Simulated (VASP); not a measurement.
# YZnSi (P-6m2) in VASP: a series of runs, part 2 of 2

VASP 6.6.1.

**5. Single point, r2SCAN (biaxial strain in the a-b plane: -2.0 %)**

POSCAR reads:

```
YZnSi
1.0
    3.9991446533      0.0000000000      0.0000000000
   -1.9995723266      3.4633608631      0.0000000000
    0.0000000000      0.0000000000      4.1253896431
Y Zn Si
1 1 1
Direct
    0.0000000000      0.0000000000      0.0000000000
    0.3333333333      0.6666666667      0.5000000000
    0.6666666667      0.3333333333      0.5000000000
```

INCAR.step1 reads:

```
SYSTEM = YZnSi
PREC = Accurate ; ENCUT = 520
ISMEAR = 0 ; SIGMA = 0.1
LREAL = .False. ; LASPH = .True.
NELM = 60 ; NBANDS = 20
GGA = PE ; ALGO = Normal
EDIFF = 1E-4 ; LWAVE = .True.
LCHARG = .False.
```

INCAR.step2 reads:

```
SYSTEM = YZnSi
PREC = Accurate ; ENCUT = 520
EDIFF = 1E-6 ; ISMEAR = 0
SIGMA = 0.1 ; LREAL = .False.
LASPH = .True. ; NELM = 60
ALGO = Normal ; ISIF = 2
LWAVE = .False. ; LCHARG = .False.
METAGGA = R2SCAN ; LMIXTAU = .True.
NBANDS = 20 ; ISTART = 1
```

KPOINTS reads:

```
regular mesh
0
Gamma
  12 12 10
  0 0 0
```

Potentials or basis: VASP PAW PBE potentials, release 64 (Y_sv, Zn, Si).

The run is started by

```sh
$ cat potpaw_PBE.64/Y_sv/POTCAR potpaw_PBE.64/Zn/POTCAR potpaw_PBE.64/Si/POTCAR > POTCAR
$ cp INCAR.step1 INCAR
$ mpirun -np 1 vasp_std > vasp.out
$ cp INCAR.step2 INCAR
$ mpirun -np 1 vasp_std > vasp.out
```

OUTCAR:

```text
SYSTEM = YZnSi
   PREC = Accurate
   ENCUT = 520
   EDIFF = 1E-6
   ISMEAR = 0
   LREAL = .False.
   LASPH = .True.
   NELM = 60
   ISIF = 2
   METAGGA = R2SCAN
   ISTART = 1

 ion  position               nearest neighbor table
   1  0.000  0.000  0.000-   2 3.10   3 3.10   2 3.10   3 3.10   2 3.10   2 3.10   3 3.10   3 3.10
                             3 3.10   3 3.10   2 3.10   2 3.10
   2  0.333  0.667  0.500-   3 2.31   3 2.31   3 2.31   1 3.10   1 3.10   1 3.10   1 3.10   1 3.10
                             1 3.10
   3  0.667  0.333  0.500-   2 2.31   2 2.31   2 2.31   1 3.10   1 3.10   1 3.10   1 3.10   1 3.10
                             1 3.10

  LATTYP: Found a hexagonal cell.
 ALAT       =     3.9991446533
 C/A-ratio  =     1.0315679978

  Lattice vectors:

 A1 = (   3.9991446533,   0.0000000000,   0.0000000000)
 A2 = (  -1.9995723266,   3.4633608631,   0.0000000000)
 A3 = (   0.0000000000,   0.0000000000,   4.1253896431)

Analysis of symmetry for initial positions (statically):
=====================================================================
 Subroutine PRICEL returns:
 Original cell was already a primitive cell.

 Routine SETGRP: Setting up the symmetry group for a
 hexagonal supercell.
[... 169 lines left out ...]

 E-fermi :   4.9235     XC(G=0): -11.4436

 val. band max:        4.8919734750   @ k =   0.1667   0.1667   0.4000
 cond. band min:       4.9593729185   @ k =   0.2500   0.0000   0.1000
 fundamental gap:      0.0673994435
 Fermi energy:         4.9235315371

 k-point     1 :       0.0000    0.0000    0.0000
  band No.  band energies     occupation
      1     -39.0683      2.00000
      2     -18.4633      2.00000
      3     -18.3176      2.00000
      4     -18.3176      2.00000
      5      -5.9620      2.00000
      6      -3.2444      2.00000
[... 541 lines left out ...]
     19      10.3679      0.00000
     20      11.5693      0.00000

 [... further k-points ...]

------------------------ aborting loop because EDIFF is reached ----------------------------------------

  FORCE on cell =-STRESS in cart. coord.  units (eV):
  Direction    XX          YY          ZZ          XY          YZ          ZX
  --------------------------------------------------------------------------------------
  -------------------------------------------------------------------------------------
  Total        2.0399659      2.0399659     -0.1326572      0.0000000     -0.0000000      0.0000000
  in kB       57.2010046     57.2010046     -3.7197318      0.0000000     -0.0000000      0.0000000
  external PRESSURE =      36.8940924 kB  Pullay stress =       0.0000000 kB

 VOLUME and BASIS-vectors are now :
 -----------------------------------------------------------------------------
  energy-cutoff  :      520.00
  volume of cell :       57.14
      direct lattice vectors                 reciprocal lattice vectors
     3.999144653  0.000000000  0.000000000     0.250053471  0.144368439  0.000000000
    -1.999572327  3.463360863  0.000000000     0.000000000  0.288736877  0.000000000
     0.000000000  0.000000000  4.125389643     0.000000000  0.000000000  0.242401345

 POSITION                                       TOTAL-FORCE (eV/Angst)
 -----------------------------------------------------------------------------------
      0.00000      0.00000      0.00000        -0.000000      0.000000      0.000000
     -0.00000      2.30891      2.06269         0.000000     -0.000000      0.000000
      1.99957      1.15445      2.06269        -0.000000      0.000000      0.000000
 -----------------------------------------------------------------------------------
    total drift:                                0.000027     -0.000016     -0.000000

  FREE ENERGIE OF THE ION-ELECTRON SYSTEM (eV)
  ---------------------------------------------------
  free  energy   TOTEN  =       -40.1108408473 eV

  energy  without entropy=      -40.1056915138  energy(sigma->0) =      -40.10826618
```

Run time: 6.7 min. Hardware: 1 thread of Intel Xeon Platinum 8488C (Sapphire Rapids), shared host; peak memory 0.31 GiB.

What came out:

```
Free energy            : -40.1108 eV
Pressure               : 3.7 GPa
Band gap on the k mesh : zero (an odd number of electrons rules out a gap without spin polarisation)
```

Caveat: the cell differs from its parent crystal (biaxial strain in the a-b plane: -2.0 %); the stress differs along the axes, from -0 to 6 GPa; the PAW data sets were made with another functional, which shifts forces and pressure a little.

**6. Single point, r2SCAN (biaxial strain in the a-b plane: -1.0 %, then relaxed in part)**

POSCAR reads:

```
YZnSi
1.0
    4.0399522518      0.0000000000      0.0000000000
   -2.0199761259      3.4987012801      0.0000000000
    0.0000000000      0.0000000000      4.0960794045
Y Zn Si
1 1 1
Direct
    0.0000000000      0.0000000000      0.0000000000
    0.3333333333      0.6666666667      0.5000000000
    0.6666666667      0.3333333333      0.5000000000
```

INCAR.step1 reads:

```
PREC = Accurate
ENCUT = 520
ISMEAR = 0
SIGMA = 0.1
LREAL = F
LASPH = T
NELM = 100
NBANDS = 20
GGA = PE
ALGO = Normal
EDIFF = 1E-4
LWAVE = T
LCHARG = F
```

INCAR.step2 reads:

```
PREC = Accurate
ENCUT = 520
EDIFF = 1E-6
ISMEAR = 0
SIGMA = 0.1
LREAL = F
LASPH = T
NELM = 100
ALGO = Normal
ISIF = 2
LWAVE = F
LCHARG = F
METAGGA = R2SCAN
LMIXTAU = T
NBANDS = 20
ISTART = 1
```

KPOINTS reads:

```
Automatic mesh
0
Gamma
  12 12 10
```

Potentials or basis: VASP PAW PBE potentials, release 64 (Y_sv, Zn, Si).

The run is started by

```sh
$ cat potpaw_PBE.64/Y_sv/POTCAR potpaw_PBE.64/Zn/POTCAR potpaw_PBE.64/Si/POTCAR > POTCAR
$ cp INCAR.step1 INCAR
$ mpirun -np 1 vasp_std > vasp.out
$ cp INCAR.step2 INCAR
$ mpirun -np 1 vasp_std > vasp.out
```

It took 6.2 min on 1 thread of Intel Xeon Platinum 8488C (Sapphire Rapids), shared host; peak memory 0.3 GiB.

The run converged. Its results:

* Free energy: -40.1422 eV
* Pressure: 1.9 GPa
* Band gap on the k mesh: zero (an odd number of electrons rules out a gap without spin polarisation)

Stress tensor (GPa, compression positive):
```
2.80 0.00 0.00
0.00 2.80 0.00
0.00 0.00 0.03
```

Levels at points of the mesh, in eV from the Fermi level:
```csv
k point,band 12,band 13,band 14,band 15,band 16,band 17
"(0.00, 0.00, 0.00)",-0.88,-0.85,-0.21,2.34,3.38,3.38
"(0.50, 0.00, 0.00)",-1.63,-1.14,-0.65,2.82,3.26,4.21
"(0.00, 0.00, 0.50)",0.44,0.44,1.16,1.16,1.90,1.90
"(0.50, 0.00, 0.50)",-2.51,-2.31,-1.30,2.60,4.31,4.48
```

Caveat: the cell differs from its parent crystal (biaxial strain in the a-b plane: -1.0 %, then relaxed in part); the PAW data sets were made with another functional, which shifts forces and pressure a little.

**7. The runs side by side**

```tsv
cell	gap on the mesh (eV)	pressure (GPa)
a = 3.958, b = 3.958, c = 4.138 Å, angles 90.0, 90.0, 120.0°, 3 atoms	none	6.0
a = 3.958, b = 3.958, c = 4.150 Å, angles 90.0, 90.0, 120.0°, 3 atoms	none	5.8
a = 3.999, b = 3.999, c = 4.116 Å, angles 90.0, 90.0, 120.0°, 3 atoms	none	3.9
a = 3.999, b = 3.999, c = 4.125 Å, angles 90.0, 90.0, 120.0°, 3 atoms	none	3.7
a = 4.040, b = 4.040, c = 4.096 Å, angles 90.0, 90.0, 120.0°, 3 atoms	none	1.9
```

Alike in all rows: task single point; level r2SCAN; potentials or basis VASP PAW PBE potentials, release 64 (Y_sv, Zn, Si); no spin polarisation; k mesh 12 × 12 × 10; cutoff (eV) 520; smearing gaussian 0.1 eV.

Caveats: the PAW data sets were made with another functional, which shifts forces and pressure a little; the stress differs along the axes, from -0 to 9 GPa (at least some runs); the stress differs along the axes, from -1 to 9 GPa (at least some runs); the stress differs along the axes, from 0 to 6 GPa (at least some runs); the stress differs along the axes, from -0 to 6 GPa (at least some runs).

Total energies depend on the potentials used, so only differences within one code and one set of settings carry meaning.

The gap in the log of VASP goes by the Fermi energy; the results here count the filled bands.